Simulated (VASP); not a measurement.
# GaSb: structure and properties in VASP, part 3 of 4

Wanted: the relaxed cell of GaSb and its properties. The start is a computed cell from the Materials Project.

VASP 6.6.1; LDA; plane waves and PAW (Ga_d, Sb).

So far, gap on the k-mesh (eV): step 2 (relaxing cell and atoms (LDA)) 0.111; step 3 (second relaxation) 0.110. The relaxed cell has a = 6.051 Å (conventional setting).

## Step 6: Density of states (LDA)

Here the states are counted by energy and projected on the atoms. The mesh is finer than in the run before.

File INCAR:

```
SYSTEM = GaSb
PREC = Accurate
ENCUT = 400
EDIFF = 1E-06
NELM = 100
ISMEAR = -5
SIGMA = 0.05
LREAL = .FALSE.
ALGO = Normal
GGA = CA
NBANDS = 21
LORBIT = 11
LWAVE = .FALSE.
LCHARG = .FALSE.
KPAR = 2
NEDOS = 2001
```

File POSCAR:

```
GaSb
1.0
    0.0000000000      3.0255603118      3.0255603118
    3.0255603118      0.0000000000      3.0255603118
    3.0255603118      3.0255603118      0.0000000000
Ga Sb
1 1
Direct
    0.0000000000      0.0000000000      0.0000000000
    0.7500000000      0.7500000000      0.7500000000
```

File KPOINTS:

```
Automatic mesh
0
Gamma
11 11 11
0 0 0
```

Potentials, in the order of the species: Ga_d and Sb (LDA family, release 64).

Launch:

```sh
> mpirun -np 2 vasp_std
```

Output:

```text
[... set-up lines as in an earlier step ...]
 entering main loop
       N       E                     dE             d eps       ncg     rms          rms(c)
DAV:   1     0.951004310073E+02    0.95100E+02   -0.70717E+03  2506   0.914E+02
DAV:   2     0.128819719121E+01   -0.93812E+02   -0.88754E+02  2523   0.263E+02
DAV:   3    -0.858370545940E+01   -0.98719E+01   -0.98123E+01  2830   0.611E+01
DAV:   4    -0.879720405654E+01   -0.21350E+00   -0.21340E+00  2766   0.986E+00
DAV:   5    -0.880102524967E+01   -0.38212E-02   -0.38211E-02  2841   0.127E+00    0.345E+00
DAV:   6    -0.870970069708E+01    0.91325E-01   -0.55993E-02  3402   0.318E+00    0.197E+00
DAV:   7    -0.867279336515E+01    0.36907E-01   -0.39828E-02  2787   0.132E+00    0.310E-01
DAV:   8    -0.867255027049E+01    0.24309E-03   -0.47194E-03  2695   0.595E-01    0.118E-01
DAV:   9    -0.867263116931E+01   -0.80899E-04   -0.36018E-04  2925   0.137E-01    0.483E-02
DAV:  10    -0.867261912438E+01    0.12045E-04   -0.21813E-05  2856   0.424E-02    0.131E-02
DAV:  11    -0.867262109185E+01   -0.19675E-05   -0.34773E-06  2742   0.116E-02    0.756E-03
DAV:  12    -0.867262102743E+01    0.64419E-07   -0.20835E-07  1736   0.366E-03
   1 F= -.86726210E+01 E0= -.86726210E+01  d E =0.000000E+00
```

It took 9.6 s on 2 MPI ranks of Intel Xeon 6975P-C (Granite Rapids), shared host; peak memory 0.3 GiB.

OUTCAR, selected parts (step 6):

```text
   k-points           NKPTS =     56   k-points in BZ     NKDIM =     56   number of bands    NBANDS=     21

   NELECT =      18.0000    total number of electrons

 E-fermi :   5.0248

 k-point     1 :       0.0000    0.0000    0.0000
  band No.  band energies     occupation
    ...
      5     -10.1323      2.00000
      6      -6.7264      2.00000
      7       5.0239      2.00000
      8       5.0239      2.00000
      9       5.0239      2.00000
     10       5.1353      0.00000
     11       7.7642      0.00000
     12       7.7642      0.00000
     13       7.7642      0.00000
     14      10.6644      0.00000
    ...

  Total       -0.0140323     -0.0140323     -0.0140323      0.0000000     -0.0000000      0.0000000
  in kB       -0.4058761     -0.4058761     -0.4058761      0.0000000     -0.0000000      0.0000000
  external PRESSURE =      -0.4058761 kB  Pullay stress =       0.0000000 kB

  FREE ENERGIE OF THE ION-ELECTRON SYSTEM (eV)
  ---------------------------------------------------
  free  energy   TOTEN  =        -8.6726210274 eV

  energy  without entropy=       -8.6726210274  energy(sigma->0) =       -8.67262103

[... 7 parts as in an earlier step ...]

[... 10 further parts left out ...]
```

This step gave:

```yaml
irreducible_k_points: 56
free_energy_toten: -8.673 eV
fermi_energy: 5.025 eV
pressure: -0.04059 GPa
gap_on_the_k_mesh: 0.1114 eV
least_direct_gap_on_the_k_mesh: 0.1114 eV
```

The density of states has structure finer than the step of the table below, so its rows give means over 1 eV, whole bins alone (the curve runs from -12.0 to 8.03 eV). Peaks (eV: height): total -6.5: 2.30, 1.7: 2.15, 3.5: 2.08, 6.2: 2.07; Sb p -6.5: 0.288, -3.6: 0.370, -2.5: 0.443, 1.7: 0.291; Ga p -2.5: 0.289, 3.5: 0.388, 4.7: 0.345, 6.2: 0.473; Ga s -10.0: 0.150, -6.5: 0.778, 1.7: 0.328; Sb s -9.3: 0.764, -6.5: 0.153, 1.7: 0.117.

States under -12.0 eV and over 8.0 eV are left out. The density of states by energy, zero at the valence-band top; means over each step; values in states/eV/cell:

```
energy (eV)   total     Sb p     Ga p     Ga s     Sb s     Ga d     Sb d
        -11   0.448  0.00306  0.00533   0.0720    0.176  0.00401   9.1e-5
        -10    1.09  0.00802   0.0302    0.117    0.496   0.0199   5.7e-4
         -9   0.427  0.00151   0.0189   0.0165    0.226   0.0103   1.5e-4
         -8       0        0        0        0        0        0        0
         -7   0.519   0.0616  0.00831    0.214   0.0225  0.00178  0.00249
         -6   0.888    0.111   0.0346    0.287   0.0800  0.00563  0.00348
         -5   0.312   0.0415   0.0167   0.0850   0.0424  0.00387  0.00138
         -4   0.521    0.106   0.0638   0.0428   0.0258  0.00532  0.00168
         -3    1.36    0.326    0.211   0.0417   0.0234   0.0132  0.00531
         -2    1.51    0.418    0.260   0.0256   0.0144   0.0215  0.00817
         -1   0.807    0.256    0.140  0.00630  0.00358   0.0187  0.00585
          0  0.0735   0.0260   0.0110   7.1e-4   4.1e-4  0.00262   6.6e-4
          1   0.541   0.0628   0.0376   0.0925   0.0370   0.0138   0.0167
          2    1.47    0.197    0.118    0.211   0.0786   0.0416   0.0493
          3    1.14    0.107    0.214   0.0570   0.0512   0.0292   0.0567
          4    1.50    0.167    0.275   0.0402   0.0293   0.0511   0.0974
          5    1.48    0.183    0.270   0.0302   0.0250   0.0575    0.104
          6    1.23    0.147    0.260   0.0226   0.0266   0.0458   0.0836
          7    1.16    0.114    0.159   0.0256   0.0197   0.0577    0.110
```

The gap on this mesh is 0.11 eV. In the top eV of the valence band the largest shares in the PAW spheres are Sb p 34 % and Ga p 16 %; in the lowest eV of the conduction band, Ga s 19 %, Sb p 10 % and Sb s 8 %. The rest lies in smaller channels or between the spheres.

## Step 7: Zone-centre phonons (LDA)

Zone-centre modes test whether the atoms sit at a minimum within this cell. IBRION = 8 takes the force constants from linear response, which needs tightly converged orbitals.

File INCAR:

```
SYSTEM = GaSb
PREC = Accurate
ENCUT = 400
EDIFF = 1E-08
NELM = 100
ISMEAR = 1
SIGMA = 0.2
LREAL = .FALSE.
ALGO = Normal
GGA = CA
NBANDS = 15
LORBIT = 11
LWAVE = .FALSE.
LCHARG = .FALSE.
KPAR = 2
IBRION = 8
ISIF = 2
```

POSCAR is that of step 6.

KPOINTS is that of step 6.

Launch:

```sh
> mpirun -np 2 vasp_std
```

Output:

```text
[... set-up lines as in an earlier step ...]
 entering main loop
       N       E                     dE             d eps       ncg     rms          rms(c)
DAV:   1     0.768301328529E+02    0.76830E+02   -0.76384E+03  1696   0.129E+03
DAV:   2    -0.277717361196E+01   -0.79607E+02   -0.76975E+02  1960   0.279E+02
DAV:   3    -0.869338820024E+01   -0.59162E+01   -0.59036E+01  2023   0.651E+01
DAV:   4    -0.879830815146E+01   -0.10492E+00   -0.10491E+00  2068   0.982E+00
DAV:   5    -0.880086114724E+01   -0.25530E-02   -0.25529E-02  2202   0.136E+00    0.344E+00
DAV:   6    -0.870945999352E+01    0.91401E-01   -0.75945E-02  2462   0.447E+00    0.200E+00
DAV:   7    -0.867260146403E+01    0.36859E-01   -0.53338E-02  1960   0.185E+00    0.295E-01
DAV:   8    -0.867235319439E+01    0.24827E-03   -0.48169E-03  2125   0.851E-01    0.100E-01
DAV:   9    -0.867243097048E+01   -0.77776E-04   -0.34875E-04  2020   0.166E-01    0.400E-02
DAV:  10    -0.867242386626E+01    0.71042E-05   -0.17300E-05  2173   0.363E-02    0.140E-02
DAV:  11    -0.867242606811E+01   -0.22018E-05   -0.43746E-06  1961   0.195E-02    0.527E-03
DAV:  12    -0.867242603516E+01    0.32942E-07   -0.22919E-07  2114   0.345E-03    0.115E-03
DAV:  13    -0.867242604645E+01   -0.11285E-07   -0.20607E-08  2058   0.136E-03    0.698E-04
DAV:  14    -0.867242604616E+01    0.28604E-09   -0.72637E-10  1323   0.347E-04
   1 F= -.86724260E+01 E0= -.86725893E+01  d E =0.489627E-03
 Linear response reoptimize wavefunctions to high precision
DAV:   1    -0.867242604609E+01    0.77307E-10   -0.40095E-10  1491   0.189E-04
 Linear response DOF=           2
 Linear response progress:
  Degree of freedom:   1/  2
       N       E                     dE             d eps       ncg     rms          rms(c)
RMM:   1    -0.168225073682E+00   -0.16823E+00    0.93424E-02  8051   0.848E+00
RMM:   2    -0.166874173687E+00    0.13509E-02   -0.29116E-02 12114   0.135E+00    0.408E-02
RMM:   3    -0.166844636558E+00    0.29537E-04   -0.34885E-03 12479   0.425E-01    0.268E-02
RMM:   4    -0.166752534754E+00    0.92102E-04   -0.13427E-03 13691   0.200E-01    0.137E-02
RMM:   5    -0.166778484653E+00   -0.25950E-04   -0.30325E-05 13327   0.506E-02    0.472E-03
RMM:   6    -0.166789404928E+00   -0.10920E-04   -0.20716E-05 13476   0.211E-02    0.488E-04
RMM:   7    -0.166779788372E+00    0.96166E-05    0.19158E-05 13154   0.909E-03    0.654E-04
RMM:   8    -0.166784447136E+00   -0.46588E-05    0.25740E-06 13241   0.415E-03    0.214E-04
RMM:   9    -0.166786216377E+00   -0.17692E-05   -0.81440E-08 13238   0.193E-03    0.751E-05
RMM:  10    -0.166786739528E+00   -0.52315E-06   -0.42516E-07 13458   0.957E-04    0.246E-05
RMM:  11    -0.166786775130E+00   -0.35601E-07    0.30831E-07 13493   0.467E-04    0.868E-06
RMM:  12    -0.166786839544E+00   -0.64414E-07    0.29712E-07 13379   0.247E-04    0.510E-06
RMM:  13    -0.166786894068E+00   -0.54524E-07    0.54386E-08 13635   0.135E-04    0.311E-06
RMM:  14    -0.166786933875E+00   -0.39807E-07    0.63086E-09 13528   0.785E-05    0.207E-06
RMM:  15    -0.166786925518E+00    0.83564E-08    0.24736E-08 13363   0.508E-05    0.109E-06
 first order change of Fermi-energy   0.88576E-05
 force on displaced ion       1 direction 1 :  -8.284  -0.000  -0.000
 Linear response progress:
  Degree of freedom:   2/  2
       N       E                     dE             d eps       ncg     rms          rms(c)
RMM:   1    -0.293707646734E-01   -0.29371E-01    0.51625E-04 12860   0.141E+00
RMM:   2    -0.265076864474E-01    0.28631E-02   -0.38651E-03 11904   0.396E-01    0.681E-02
RMM:   3    -0.264373244127E-01    0.70362E-04   -0.25132E-04 13041   0.106E-01    0.364E-02
RMM:   4    -0.264567344255E-01   -0.19410E-04   -0.62884E-05 13131   0.450E-02    0.459E-03
RMM:   5    -0.264604961563E-01   -0.37617E-05   -0.97601E-06 13667   0.155E-02    0.296E-03
RMM:   6    -0.264524494007E-01    0.80468E-05   -0.96841E-08 13107   0.491E-03    0.621E-04
RMM:   7    -0.264517736778E-01    0.67572E-06    0.23119E-08 13512   0.146E-03    0.278E-04
RMM:   8    -0.264515325910E-01    0.24109E-06   -0.22743E-08 13002   0.526E-04    0.813E-05
RMM:   9    -0.264515149006E-01    0.17690E-07   -0.17715E-09 13524   0.199E-04    0.357E-05
RMM:  10    -0.264515010317E-01    0.13869E-07    0.55072E-09 12903   0.772E-05    0.439E-06
RMM:  11    -0.264515114816E-01   -0.10450E-07    0.18532E-10 13264   0.309E-05    0.445E-06
RMM:  12    -0.264515070287E-01    0.44529E-08   -0.41750E-11 12681   0.157E-05    0.755E-07
 first order change of Fermi-energy   0.20273E-03
 force on displaced ion       2 direction 1 :  -8.288   0.000   0.000
 Linear response finished
```

The job ended after 94 s (2 MPI ranks; peak memory 0.76 GiB; 3.1 min of CPU time).

From OUTCAR (step 7):

```text
   k-points           NKPTS =     56   k-points in BZ     NKDIM =     56   number of bands    NBANDS=     15

   NELECT =      18.0000    total number of electrons

  Total       -0.0062398     -0.0062398     -0.0062398      0.0000000      0.0000000      0.0000000
  in kB       -0.1804809     -0.1804809     -0.1804809      0.0000000      0.0000000      0.0000000
  external PRESSURE =      -0.1804809 kB  Pullay stress =       0.0000000 kB

 POSITION                                       TOTAL-FORCE (eV/Angst)
 -----------------------------------------------------------------------------------
      0.00000      0.00000      0.00000        -0.000000     -0.000000      0.000000
      4.53834      4.53834      4.53834         0.000000      0.000000     -0.000000
 -----------------------------------------------------------------------------------
    total drift:                               -0.000001     -0.000001     -0.000001

 Eigenvectors and eigenvalues of the dynamical matrix
 ----------------------------------------------------

   1 f  =    6.758328 THz    42.463828 2PiTHz  225.433560 cm-1    27.950187 meV
             X         Y         Z           dx          dy          dz
      0.000000  0.000000  0.000000     0.000000    0.797325    0.000000
      4.538340  4.538340  4.538340     0.000000   -0.603550    0.000000

   2 f  =    6.758328 THz    42.463828 2PiTHz  225.433560 cm-1    27.950187 meV
             X         Y         Z           dx          dy          dz
      0.000000  0.000000  0.000000     0.797325    0.000000    0.000000
      4.538340  4.538340  4.538340    -0.603550    0.000000    0.000000

   3 f  =    6.758328 THz    42.463828 2PiTHz  225.433560 cm-1    27.950187 meV
             X         Y         Z           dx          dy          dz
      0.000000  0.000000  0.000000     0.000000    0.000000    0.797325
      4.538340  4.538340  4.538340     0.000000    0.000000   -0.603550

   4 f/i=    0.000932 THz     0.005857 2PiTHz    0.031094 cm-1     0.003855 meV
             X         Y         Z           dx          dy          dz
      0.000000  0.000000  0.000000    -0.603550    0.000000    0.000000
      4.538340  4.538340  4.538340    -0.797325    0.000000    0.000000

   5 f/i=    0.000932 THz     0.005857 2PiTHz    0.031094 cm-1     0.003855 meV
             X         Y         Z           dx          dy          dz
      0.000000  0.000000  0.000000     0.000000   -0.603550    0.000000
      4.538340  4.538340  4.538340     0.000000   -0.797325    0.000000

   6 f/i=    0.000932 THz     0.005857 2PiTHz    0.031094 cm-1     0.003855 meV
             X         Y         Z           dx          dy          dz
      0.000000  0.000000  0.000000     0.000000    0.000000   -0.603550
      4.538340  4.538340  4.538340     0.000000    0.000000   -0.797325

 ELASTIC MODULI CONTR FROM IONIC RELAXATION (kBar)
 Direction    XX          YY          ZZ          XY          YZ          ZX
 --------------------------------------------------------------------------------
 XX          -0.0000     -0.0000     -0.0000      0.0000      0.0000      0.0000
 YY          -0.0000     -0.0000     -0.0000      0.0000      0.0000      0.0000
 ZZ          -0.0000     -0.0000     -0.0000      0.0000      0.0000      0.0000
 XY           0.0000      0.0000      0.0000   -183.6955      0.0000      0.0000
 YZ           0.0000      0.0000      0.0000      0.0000   -183.6955      0.0000
 ZX           0.0000      0.0000      0.0000      0.0000      0.0000   -183.6955
 --------------------------------------------------------------------------------

[... 7 parts as in an earlier step ...]

[... 3 further parts left out ...]
```

Energies printed during the response cycles are not total energies of the cell. The gap is under twice the smearing width, so the edge states are partly filled and the run can't tell a small gap from a semimetal. Methfessel-Paxton smearing is not meant for a cell with a gap.

This step gave:

```yaml
bands: 15
pressure_of_the_cell: -0.01805 GPa
largest_force_of_the_cell: 0 eV/Å
fermi_energy: 5.073 eV
gap_on_the_k_mesh: 0.1115 eV
least_direct_gap_on_the_k_mesh: 0.1115 eV
```

Transverse limit, no LO-TO splitting. The modes at Γ (shares of kinetic energy by element, %):

```
mode  frequency (cm⁻¹)  symmetry  Ga %  Sb %
   1               0.0  acoustic    36    64
   2               0.0  acoustic    36    64
   3               0.0  acoustic    36    64
   4             225.4        T2    64    36
   5             225.4        T2    64    36
   6             225.4        T2    64    36
```

Displacements in mode 6 (225.4 cm⁻¹), the largest set to 1:
```
Ga1  0.00  1.00  0.00
Sb2  0.00 -0.57  0.00
```

The three acoustic modes come out at zero, and all others are real. By the characters of their eigenvectors the optical modes sort into (cm⁻¹) Raman active: T2 225; infrared active: T2 225.

(Continued in part 4 of 4.)

[Lines on the potential files, build, host, timing and source positions are cut from VASP's logs without a mark.]

[Logs are printed without paths, hosts, clocks, repeated set-up lines and the standing remarks that a program may print on its own settings, such as how far it seeks lower states.]

[Hosts, paths, dates, database ids (printed as entryN), source tags and the programs' standing remarks are cut or masked in the printed files.]

[A measured line is paired with the nearest computed mode of its activity, which favours agreement.]

[In band tables of VASP the shares of atoms and orbitals are scaled to a sum of 1 inside the atoms' spheres.]
